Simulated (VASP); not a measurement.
# Sc3SnC (Pm-3m) in VASP: a series of runs

Runs on Sc3SnC. Level: r2SCAN. Tasks: single point.

All numbers are computed with VASP 6.6.1; they aren't measurements. Logs are shortened: lines on timing, memory, paths and dates and some standing lists are left out, and cuts for length are marked.

## Step 1: The cell of the first run

Symmetry: Pm-3m, No. 221, cubic system. The conventional cell has a = 4.530 Å, b = 4.530 Å, c = 4.530 Å, α = 90.00°, β = 90.00°, γ = 90.00°. Within 3.0 Å of Sc (site symmetry 4/mmm) lie 2 C at 2.27 Å. Within 4.2 Å of Sn (site symmetry m-3m) lie 12 Sc at 3.20 Å and 8 C at 3.92 Å. C (site symmetry m-3m) has 6 Sc at 2.27 Å within 3.0 Å.

## Step 2: Single point, r2SCAN

File POSCAR:

```
Sc3SnC
1.0
    4.5302774300      0.0000000000      0.0000000000
    0.0000000000      4.5302774300      0.0000000000
    0.0000000000      0.0000000000      4.5302774300
Sc Sn C
3 1 1
Direct
    0.0000000000      0.5000000000      0.5000000000
    0.5000000000      0.0000000000      0.5000000000
    0.5000000000      0.5000000000      0.0000000000
    0.0000000000      0.0000000000      0.0000000000
    0.5000000000      0.5000000000      0.5000000000
```

File INCAR.step1:

```
  PREC = Accurate
  ENCUT = 520
  ISMEAR = 0
  SIGMA = 0.3
  LREAL = F
  LASPH = T
  NELM = 80
  NBANDS = 34
  GGA = PE
  ALGO = Normal
  EDIFF = 1E-4
  LWAVE = T
  LCHARG = F
```

File INCAR.step2:

```
  PREC = Accurate
  ENCUT = 520
  EDIFF = 1E-7
  ISMEAR = 0
  SIGMA = 0.3
  LREAL = F
  LASPH = T
  NELM = 80
  ALGO = Normal
  ISIF = 2
  LWAVE = F
  LCHARG = F
  METAGGA = R2SCAN
  LMIXTAU = T
  NBANDS = 34
  ISTART = 1
```

File KPOINTS:

```
regular mesh
0
Gamma
  5 5 5
```

Potentials or basis: VASP PAW PBE potentials, release 64 (Sc_sv, Sn_d, C).

On the command line:

```console
$ cat potpaw_PBE.64/Sc_sv/POTCAR potpaw_PBE.64/Sn_d/POTCAR potpaw_PBE.64/C/POTCAR > POTCAR
$ cp INCAR.step1 INCAR
$ mpirun -np 1 vasp_std > vasp.out
$ cp INCAR.step2 INCAR
$ mpirun -np 1 vasp_std > vasp.out
```

OUTCAR:

```text
PREC = Accurate
   ENCUT = 520
   EDIFF = 1E-7
   ISMEAR = 0
   LREAL = F
   LASPH = T
   NELM = 80
   ISIF = 2
   METAGGA = R2SCAN
   ISTART = 1

 ion  position               nearest neighbor table
   1  0.000  0.500  0.500-   5 2.27   5 2.27   4 3.20   2 3.20   3 3.20   4 3.20   2 3.20   4 3.20
                             4 3.20   2 3.20   3 3.20   3 3.20   3 3.20   2 3.20
   2  0.500  0.000  0.500-   5 2.27   5 2.27   4 3.20   1 3.20   3 3.20   4 3.20   1 3.20   3 3.20
                             3 3.20   3 3.20   1 3.20   4 3.20   4 3.20   1 3.20
   3  0.500  0.500  0.000-   5 2.27   5 2.27   4 3.20   1 3.20   1 3.20   2 3.20   2 3.20   2 3.20
                             4 3.20   2 3.20   1 3.20   4 3.20   1 3.20   4 3.20
   4  0.000  0.000  0.000-   1 3.20   2 3.20   3 3.20   1 3.20   2 3.20   1 3.20   3 3.20   1 3.20
                             2 3.20   3 3.20   2 3.20   3 3.20
   5  0.500  0.500  0.500-   1 2.27   2 2.27   3 2.27   3 2.27   2 2.27   1 2.27

  LATTYP: Found a simple cubic cell.
 ALAT       =     4.5302774300

  Lattice vectors:

 A1 = (   4.5302774300,   0.0000000000,   0.0000000000)
 A2 = (   0.0000000000,   4.5302774300,   0.0000000000)
 A3 = (   0.0000000000,   0.0000000000,   4.5302774300)

Analysis of symmetry for initial positions (statically):
=====================================================================
 Subroutine PRICEL returns:
 Original cell was already a primitive cell.

 Routine SETGRP: Setting up the symmetry group for a
 simple cubic supercell.

 Subroutine GETGRP returns: Found 48 space group operations
 (whereof 48 operations were pure point group operations)
 out of a pool of 48 trial point group operations.

The static configuration has the point symmetry O_h .

Analysis of symmetry for dynamics (positions and initial velocities):
=====================================================================
 Subroutine PRICEL returns:
 Original cell was already a primitive cell.

 Routine SETGRP: Setting up the symmetry group for a
 simple cubic supercell.

 Subroutine GETGRP returns: Found 48 space group operations
 (whereof 48 operations were pure point group operations)
 out of a pool of 48 trial point group operations.

The dynamic configuration has the point symmetry O_h .

 Subroutine INISYM returns: Found 48 space group operations
 (whereof 48 operations are pure point group operations),
 and found     1 'primitive' translations

----------------------------------------------------------------------------------------

                                     Primitive cell

  volume of cell :      92.9768

  direct lattice vectors                    reciprocal lattice vectors
     4.530277430  0.000000000  0.000000000     0.220737033  0.000000000  0.000000000
     0.000000000  4.530277430  0.000000000     0.000000000  0.220737033  0.000000000
     0.000000000  0.000000000  4.530277430     0.000000000  0.000000000  0.220737033

  length of vectors
     4.530277430  4.530277430  4.530277430     0.220737033  0.220737033  0.220737033

  position of ions in fractional coordinates (direct lattice)
     0.000000000  0.500000000  0.500000000
     0.500000000  0.000000000  0.500000000
     0.500000000  0.500000000  0.000000000
     0.000000000  0.000000000  0.000000000
     0.500000000  0.500000000  0.500000000

  ion indices of the primitive-cell ions
   primitive index   ion index
                 1           1
                 2           2
                 3           3
                 4           4
                 5           5

----------------------------------------------------------------------------------------

 KPOINTS: regular mesh

Automatic generation of k-mesh.
 Grid dimensions read from file:
 generate k-points for:    5    5    5

 Generating k-lattice:

  Cartesian coordinates                     Fractional coordinates (reciprocal lattice)
     0.044147407  0.000000000  0.000000000     0.200000000  0.000000000  0.000000000
     0.000000000  0.044147407  0.000000000     0.000000000  0.200000000  0.000000000
     0.000000000  0.000000000  0.044147407     0.000000000  0.000000000  0.200000000

  Length of vectors
     0.044147407  0.044147407  0.044147407

  Shift w.r.t. Gamma in fractional coordinates (k-lattice)
     0.000000000  0.000000000  0.000000000

 Subroutine IBZKPT returns following result:
 ===========================================

 Found     10 irreducible k-points:

 Following reciprocal coordinates:
            Coordinates               Weight
  0.000000  0.000000  0.000000      1.000000
  0.200000  0.000000  0.000000      6.000000
  0.400000  0.000000  0.000000      6.000000
  0.200000  0.200000  0.000000     12.000000
  0.400000  0.200000  0.000000     24.000000
  0.400000  0.400000  0.000000     12.000000
  0.200000  0.200000  0.200000      8.000000
  0.400000  0.200000  0.200000     24.000000
  0.400000  0.400000  0.200000     24.000000
  0.400000  0.400000  0.400000      8.000000
   k-points           NKPTS =     10   k-points in BZ     NKDIM =     10   number of bands    NBANDS=     34
   number of dos      NEDOS =    301   number of ions     NIONS =      5
   total plane-waves  NPLWV =  46656
   dimension x,y,z NGX =    36 NGY =   36 NGZ =   36
   dimension x,y,z NGXF=    72 NGYF=   72 NGZF=   72
   ions per type =               3   1   1
   NGX,Y,Z   is equivalent  to a cutoff of  13.21, 13.21, 13.21 a.u.
   NGXF,Y,Z  is equivalent  to a cutoff of  26.42, 26.42, 26.42 a.u.
 SYSTEM =  unknown system
   PREC   = accura    normal or accurate (medium, high low for compatibility)
   ISTART =      1    job   : 0-new  1-cont  2-samecut
   ICHARG =      0    charge: 1-file 2-atom 10-const
   ISPIN  =      1    spin polarized calculation?
   LNONCOLLINEAR =      F non collinear calculations
   LSORBIT =      F    spin-orbit coupling
   LASPH  =      T    aspherical Exc in radial PAW
   ENCUT  =  520.0 eV  38.22 Ry    6.18 a.u.   8.42  8.42  8.42*2*pi/ulx,y,z
   NELM   =     80;   NELMIN=  2; NELMDL=  0     # of ELM steps
   EDIFF  = 0.1E-06   stopping-criterion for ELM
   LREAL  =      F    real-space projection
   EDIFFG = 0.1E-05   stopping-criterion for IOM
   NSW    =      0    number of steps for IOM
   IBRION =     -1    ionic relax: 0-MD 1-quasi-New 2-CG
   NFREE  =      0    steps in history (QN), initial steepest desc. (CG)
   ISIF   =      2    stress and relaxation
   ISYM   =      2    0-nonsym 1-usesym 2-fastsym
   POTIM  = 0.5000    time-step for ionic-motion
   TEBEG  =    0.0;   TEEND  =   0.0 temperature during run
   PSTRESS=    0.0 pullay stress
   NELECT =      51.0000    total number of electrons
   NUPDOWN=      -1.0000    fix difference up-down
   EMIN   =  10.00;   EMAX   =-10.00  energy-range for DOS
   EFERMI =   0.00;   METHOD = LEGACY
   ISMEAR =     0;   SIGMA  =   0.30  broadening in eV -4-tet -1-fermi 0-gaus
   EFERMI_NEDOS =   21; number of points for ismear=-14 and -15
   IALGO  =     38    algorithm
   IMIX   =      4    mixing-type and parameters
     AMIX     =   0.40;   BMIX     =  1.00
     AMIX_MAG =   1.60;   BMIX_MAG =  1.00
  volume/ion in A,a.u.               =      18.60       125.49
  Fermi-wavevector in a.u.,A,eV,Ry     =   1.340109  2.532439 24.434592  1.795892
  Thomas-Fermi vector in A             =   2.468448
   LORBIT       =      0    0 simple, 1 ext, 2 COOP (PROOUT), +10 PAW based schemes
   METAGGA = R2SCAN    functional components
   LHFCALC =     F    Hartree Fock is set to
   AEXX    =    0.0000 exact exchange contribution
   IVDW    =     0    specifies the selected vdW correction
   LEPSILON=     F    determine dielectric tensor
   LRPA    =     F    only Hartree local field effects (RPA)
 non-spin polarized calculation
 Gauss-broadening in eV      SIGMA  =   0.30
  energy-cutoff  :      520.00
  volume of cell :       92.98
 maximum number of plane-waves:      2517
 NGX is ok and might be reduce to    36
   NGX = 17   NGY = 17   NGZ = 17

 number of electron      51.0000028 magnetization

 Free energy of the ion-electron system (eV)
  ---------------------------------------------------
  ext. energy  EPLUGINS =         0.00000000
  ---------------------------------------------------
  free energy    TOTEN  =       -73.34743157 eV

  energy without entropy =      -73.24368944  energy(sigma->0) =      -73.29556051

 E-fermi :   6.5331     XC(G=0): -11.5625

 val. band max:        6.3872692462   @ k =   0.4000   0.0000   0.0000
 cond. band min:       6.5369363637   @ k =   0.2000   0.2000   0.2000
 fundamental gap:      0.1496671175
 Fermi energy:         6.5330504746

 k-point     1 :       0.0000    0.0000    0.0000
  band No.  band energies     occupation
      1     -45.2425      2.00000
      2     -45.1604      2.00000
      3     -45.1604      2.00000
      4     -23.0822      2.00000
      5     -23.0822      2.00000
      6     -23.0822      2.00000
[... 26 lines left out ...]
     33       8.7403      0.00000
     34       9.6023      0.00000

 k-point     2 :       0.2000    0.0000    0.0000
  band No.  band energies     occupation
      1     -45.2356      2.00000
      2     -45.1672      2.00000
      3     -45.1603      2.00000
      4     -23.0646      2.00000
      5     -23.0646      2.00000
      6     -23.0596      2.00000
[... 26 lines left out ...]
     33       9.2379      0.00000
     34       9.6023      0.00000

 k-point     3 :       0.4000    0.0000    0.0000
  band No.  band energies     occupation
      1     -45.2195      2.00000
      2     -45.1831      2.00000
      3     -45.1601      2.00000
      4     -23.0268      2.00000
      5     -23.0268      2.00000
      6     -23.0101      2.00000
[... 26 lines left out ...]
     33       9.3993      0.00000
     34       9.7159      0.00000
[... 186 lines left out ...]
 k-point     9 :       0.4000    0.4000    0.2000
  band No.  band energies     occupation
      1     -45.1984      2.00000
      2     -45.1847      2.00000
      3     -45.1788      2.00000
      4     -23.0980      2.00000
      5     -23.0694      2.00000
      6     -23.0401      2.00000
[... 26 lines left out ...]
     33       9.1900      0.00000
     34       9.7359      0.00000

 k-point    10 :       0.4000    0.4000    0.4000
  band No.  band energies     occupation
      1     -45.1924      2.00000
      2     -45.1846      2.00000
      3     -45.1846      2.00000
      4     -23.1313      2.00000
      5     -23.0890      2.00000
      6     -23.0890      2.00000
[... 26 lines left out ...]
     33       9.1341      0.00000
     34       9.5730      0.00000

------------------------ aborting loop because EDIFF is reached ----------------------------------------

  FORCE on cell =-STRESS in cart. coord.  units (eV):
  Direction    XX          YY          ZZ          XY          YZ          ZX
  --------------------------------------------------------------------------------------
  -------------------------------------------------------------------------------------
  Total        0.0582575      0.0582575      0.0582575     -0.0000000     -0.0000000      0.0000000
  in kB        1.0038947      1.0038947      1.0038947     -0.0000000     -0.0000000      0.0000000
  external PRESSURE =       1.0038947 kB  Pullay stress =       0.0000000 kB

 VOLUME and BASIS-vectors are now :
 -----------------------------------------------------------------------------
  energy-cutoff  :      520.00
  volume of cell :       92.98
      direct lattice vectors                 reciprocal lattice vectors
     4.530277430  0.000000000  0.000000000     0.220737033  0.000000000  0.000000000
     0.000000000  4.530277430  0.000000000     0.000000000  0.220737033  0.000000000
     0.000000000  0.000000000  4.530277430     0.000000000  0.000000000  0.220737033

 POSITION                                       TOTAL-FORCE (eV/Angst)
 -----------------------------------------------------------------------------------
      0.00000      2.26514      2.26514         0.000000      0.000000      0.000000
      2.26514      0.00000      2.26514         0.000000      0.000000      0.000000
      2.26514      2.26514      0.00000         0.000000      0.000000      0.000000
      0.00000      0.00000      0.00000         0.000000      0.000000      0.000000
      2.26514      2.26514      2.26514         0.000000      0.000000      0.000000
 -----------------------------------------------------------------------------------
    total drift:                                0.000000      0.000000      0.000000

  FREE ENERGIE OF THE ION-ELECTRON SYSTEM (eV)
  ---------------------------------------------------
  free  energy   TOTEN  =       -73.3474315721 eV

  energy  without entropy=      -73.2436894394  energy(sigma->0) =      -73.29556051
```

It used 120 s of CPU time on 1 thread of AMD EPYC 7R13 Processor (Zen 3) (shared host).

What came out:

```yaml
Free_energy: -73.3474 eV
Pressure: 0.1 GPa
```

Caveat: the PAW data sets were made with another functional, which shifts forces and pressure a little; spin-orbit coupling is left out, which moves the levels of the heavy elements.

(Continued in part 2 of 2.)
